The two axes of 2H tungsten diselenide are set by different forces. Covalent W–Se bonds fix a, the spacing within a layer. The length c spans two layers and two gaps, and across each gap only weak dispersion forces balance the repulsion of selenium planes.

The measured cell comes from "Intrinsic p-type W-based transition metal dichalcogenide by substitutional Ta-doping" (2017, arXiv:1707.05197). It was derived from powder-mode diffraction angles of an undoped crystal; the paper states neither an uncertainty nor a temperature for it.

```
quantity, as the paper describes it  measured  unit  conditions  method                         source
c axis, pristine                  12.977    Å     –           X-ray diffraction, Cu K-alpha  this paper
a: in-plane a, pristine              3.289     Å     –           X-ray diffraction, Cu K-alpha  this paper
```

The peaks agree with the standard diffraction card, and photoemission shows no tantalum in this crystal. The sister crystal with nominally 1 % Ta has c = 12.960 Å and a = 3.291 Å, a change the paper reads as a sign that Ta replaces W. That change is too small to affect any verdict below.

The target is a mean unsigned miss of 0.5 % or less over a and c. Warming to room temperature, the presumed condition of the measurement, and zero-point motion together lengthen such a crystal by roughly 0.3 to 0.6 % across the layers. A static calculation leaves this out, so a tighter target would test the missing motion more than the functional. Spin–orbit coupling is also absent. It splits the top valence states strongly, but both partners are filled, so its effect on the lattice should be small.

All cells were relaxed with VASP 6.6.1, and the levels follow in the order of the climb.

```
quantity                level                       computed  measured  computed − measured
lattice constant c (Å)  PBE, coarse k mesh, 300 eV  14.649    12.977    +1.672 (+12.9 %)
                        LDA                         12.822              −0.155 (−1.2 %)
                        PBE                         14.916              +1.939 (+14.9 %)
                        PBEsol                      13.220              +0.243 (+1.9 %)
                        PBE+D3(BJ)                  12.792              −0.185 (−1.4 %)
                        rev-vdW-DF2                 13.098              +0.121 (+0.9 %)
                        r2SCAN                      13.751              +0.774 (+6.0 %)
                        r2SCAN+rVV10                13.173              +0.196 (+1.5 %)
lattice constant a (Å)  PBE, coarse k mesh, 300 eV  3.315     3.289     +0.026 (+0.8 %)
                        LDA                         3.255               −0.034 (−1.0 %)
                        PBE                         3.323               +0.034 (+1.0 %)
                        PBEsol                      3.274               −0.015 (−0.5 %)
                        PBE+D3(BJ)                  3.281               −0.008 (−0.2 %)
                        rev-vdW-DF2                 3.303               +0.014 (+0.4 %)
                        r2SCAN                      3.318               +0.029 (+0.9 %)
                        r2SCAN+rVV10                3.306               +0.017 (+0.5 %)
```

The first rung is PBE with light settings: a 5×5×1 mesh and a 300 eV cutoff. Its first relaxation took 3.8 CPU minutes. The in-plane axis is already within 1 %, but c is 12.9 % too long and the mean miss is 6.8 %. LDA, which usually overbinds, should pull the layers together.

It does, and the mean falls to 1.1 %. All rungs from here on use a 9×9×2 mesh and 600 eV. LDA contains no long-range dispersion, so its fair c owes much to a cancellation, and a is 1.0 % too short. A gradient correction should cure that contraction.

PBE overcorrects a to +1.0 % and lets c grow to 14.916 Å, for a mean of 8.0 %. With finer settings c is thus worse, so the light settings were not the main fault of the first rung. The two PBE runs also differ in their tungsten dataset, and the numbers do not separate its effect from those of mesh and cutoff. The first relaxation needed 49 steps, as one would expect where the energy hardly changes with layer spacing. PBEsol, built for the lattices of solids, should tighten the cell.

Input file:

```
=== INCAR ===
PREC = Accurate
ENCUT = 600
EDIFF = 1E-7
ISMEAR = 0
SIGMA = 0.03
LREAL = False
LASPH = True
NELM = 80
ALGO = Normal
ISIF = 3
LWAVE = False
LCHARG = False
GGA = PS
IBRION = 2
NSW = 90
EDIFFG = -0.005
KPAR = 2
=== KPOINTS ===
regular mesh
0
Gamma
  9 9 2
=== POSCAR ===
WSe2
1.0
    3.2735688133      0.0000000000      0.0000000000
   -1.6367844067      2.8349937534     -0.0000000000
   -0.0000000000     -0.0000000000     13.2201679596
  W               Se
     2     4
Direct
     0.3333333332999970    0.6666666667000030    0.2500000000000000
     0.6666666667000030    0.3333333332999970    0.7500000000000000
     0.3333333332999970    0.6666666667000030    0.6231728638109019
     0.6666666667000030    0.3333333332999970    0.1231728638109017
     0.3333333332999970    0.6666666667000030    0.8768271361890981
     0.6666666667000030    0.3333333332999970    0.3768271361890984
=== PAW datasets ===
W_sv Se (PBE set)
[the cell comes from an earlier relaxation]
```

Command:

```
mpirun -np 2 vasp_std > vasp.out
```

Output ([...] marks what is left out):

```
--- OSZICAR ---
N       E                     dE             d eps       ncg     rms          rms(c)
[...]
DAV:  15    -0.465515786138E+02   -0.14837E-06   -0.17772E-07  1390   0.248E-03    0.166E-03
DAV:  16    -0.465515786489E+02   -0.35186E-07   -0.46773E-08  1150   0.123E-03
   1 F= -.46551579E+02 E0= -.46551579E+02  d E =-.465516E+02
--- OUTCAR ---
The static configuration has the point symmetry D_3d.
 Subroutine INISYM returns: Found 24 space group operations
 Found     24 irreducible k-points:
[...]
  in kB        0.1540277      0.1540277      0.1822059     -0.0000000     -0.0000000      0.0000000
  external PRESSURE =       0.1634204 kB  Pullay stress =       0.0000000 kB
[...]
 VOLUME and BASIS-vectors are now :
  energy-cutoff  :      600.00
  volume of cell :      122.69
      direct lattice vectors                 reciprocal lattice vectors
     3.273568813  0.000000000  0.000000000     0.305477006  0.176367232  0.000000000
    -1.636784407  2.834993753  0.000000000     0.000000000  0.352734463  0.000000000
     0.000000000  0.000000000 13.220167960     0.000000000  0.000000000  0.075642004
[...]
 POSITION                                       TOTAL-FORCE (eV/Angst)
     -0.00000      1.89000      3.30504        -0.000000     -0.000000     -0.000000
      1.63678      0.94500      9.91513        -0.000000      0.000000     -0.000000
     -0.00000      1.89000      8.23845         0.000000     -0.000000      0.000924
      1.63678      0.94500      1.62837        -0.000000      0.000000      0.000924
     -0.00000      1.89000     11.59180         0.000000      0.000000     -0.000924
      1.63678      0.94500      4.98172        -0.000000      0.000000     -0.000924
[...]
  FREE ENERGIE OF THE ION-ELECTRON SYSTEM (eV)
  free  energy   TOTEN  =       -46.5515786489 eV
  energy  without entropy=      -46.5515786489  energy(sigma->0) =      -46.55157865
[...]
 reached required accuracy - stopping structural energy minimisation
[...]
```

Time: 58 s of wall time (1.9 min of CPU time) on 2 MPI ranks of Intel Xeon Platinum 8488C (Sapphire Rapids), shared host; peak memory 0.31 GiB.

ISIF = 3 frees the cell together with the atoms, and GGA = PS selects PBEsol. The run starts from an already relaxed cell and stops after one step. Under "direct lattice vectors", the first row gives a and the third gives c. The mean miss is 1.2 %: a is slightly short and c is 1.9 % long. Dispersion is still missing, and the next rung adds it explicitly.

PBE+D3(BJ) adds an attraction between pairs of atoms. Against plain PBE, c shrinks by 2.124 Å, and the mean miss drops to 0.8 %. The in-plane axis is only 0.2 % short, but c is now 1.4 % short. A functional that derives dispersion from the electron density might hold the layers less tightly.

With rev-vdW-DF2, c is 0.9 % long and a 0.4 % long, a mean of 0.7 %. This misses the target narrowly, but in the awkward direction: a static cell should be smaller than the warm one, so adding thermal expansion would widen both misses. r2SCAN might improve the bonding within the layer.

It leaves a 0.9 % too long, no real gain on PBE, and c 6.0 % too long, for a mean of 3.4 %. It captures some attraction between layers that PBE lacks, but not enough. The last rung supplies the long-range part through rVV10.

The input, as changes against the previous one (- removed, + added):

```diff
+INCAR: BPARAM = 11.95
+INCAR: CPARAM = 0.0093
-INCAR: GGA = PS
+INCAR: IVDW_NL = 2
+INCAR: LMIXTAU = T
+INCAR: LUSE_VDW = T
+INCAR: METAGGA = R2SCAN
-POSCAR: 3.27357 0.00000 0.00000
-POSCAR: -1.63678 2.83499 -0.00000
-POSCAR: -0.00000 -0.00000 13.22017
+POSCAR: 3.30607 0.00000 -0.00000
+POSCAR: -1.65304 2.86314 0.00000
+POSCAR: -0.00000 -0.00000 13.17104
-POSCAR: 0.33333 0.66667 0.62317
-POSCAR: 0.66667 0.33333 0.12317
-POSCAR: 0.33333 0.66667 0.87683
-POSCAR: 0.66667 0.33333 0.37683
+POSCAR: 0.33333 0.66667 0.62344
+POSCAR: 0.66667 0.33333 0.12344
+POSCAR: 0.33333 0.66667 0.87656
+POSCAR: 0.66667 0.33333 0.37656
```

Run as:

```
mpirun -np 2 vasp_std > vasp.out
```

What it prints ([...] marks what is left out):

```
--- OSZICAR ---
   1 F= -.16256300E+03 E0= -.16256300E+03  d E =-.162563E+03
   2 F= -.16256299E+03 E0= -.16256299E+03  d E =0.920709E-05
   3 F= -.16256301E+03 E0= -.16256301E+03  d E =-.789011E-05
--- OUTCAR ---
The static configuration has the point symmetry D_3d.
 Subroutine INISYM returns: Found 24 space group operations
 Found     24 irreducible k-points:
[...]
  in kB       -0.3011441     -0.3011441      0.0171865      0.0000000      0.0000000      0.0000000
  external PRESSURE =      -0.1950339 kB  Pullay stress =       0.0000000 kB
[...]
 VOLUME and BASIS-vectors are now :
  energy-cutoff  :      600.00
  volume of cell :      124.69
      direct lattice vectors                 reciprocal lattice vectors
     3.305994844  0.000000000  0.000000000     0.302480811  0.174637377  0.000000000
    -1.652997422  2.863075520 -0.000000000    -0.000000000  0.349274755  0.000000000
    -0.000000000 -0.000000000 13.173442991    -0.000000000  0.000000000  0.075910299
[...]
 POSITION                                       TOTAL-FORCE (eV/Angst)
     -0.00000      1.90872      3.29336         0.000000      0.000000      0.000000
      1.65300      0.95436      9.88008        -0.000000     -0.000000      0.000000
     -0.00000      1.90872      8.21267        -0.000000      0.000000     -0.000866
      1.65300      0.95436      1.62595        -0.000000     -0.000000     -0.000866
     -0.00000      1.90872     11.54750        -0.000000      0.000000      0.000866
      1.65300      0.95436      4.96077         0.000000     -0.000000      0.000866
[...]
  FREE ENERGIE OF THE ION-ELECTRON SYSTEM (eV)
  free  energy   TOTEN  =      -162.5630078907 eV
  energy  without entropy=     -162.5630078907  energy(sigma->0) =     -162.56300789
[...]
 reached required accuracy - stopping structural energy minimisation
[...]
```

It took 10 min of wall time (21 min of CPU time) on 2 MPI ranks of Intel Xeon 6975P-C (Granite Rapids), shared host; peak memory 0.68 GiB.

METAGGA = R2SCAN and LUSE_VDW = T switch on the two parts. The mean miss is 1.0 %, with both axes too long. The third entry of the "in kB" line, 0.0172 kB, is far too small a stress to explain an error of 1.5 % in c.

No level meets the target. Over the seven levels with the finer settings, the selenium-to-selenium thickness of a layer varies only from 3.326 to 3.374 Å, while the empty gap runs from 3.024 to 4.098 Å. The large errors in c therefore lie in the gap. Five levels have means between 0.7 and 1.2 %. Thermal expansion would bring the cells that are too short closer to the measurement and carry those with too long a c further away, by enough to change their order, so these static means give no order of merit. A planned optB86b-vdW relaxation did not finish in time, and formation energies, which need matching runs of the elements, play no part here.

PBE+D3(BJ), like LDA, is short on both axes, as a static cell should be, and thermal expansion could bring its mean miss close to 0.5 %. A quasi-harmonic calculation at that level, giving the expansion of a and c separately, would decide whether it gets there.
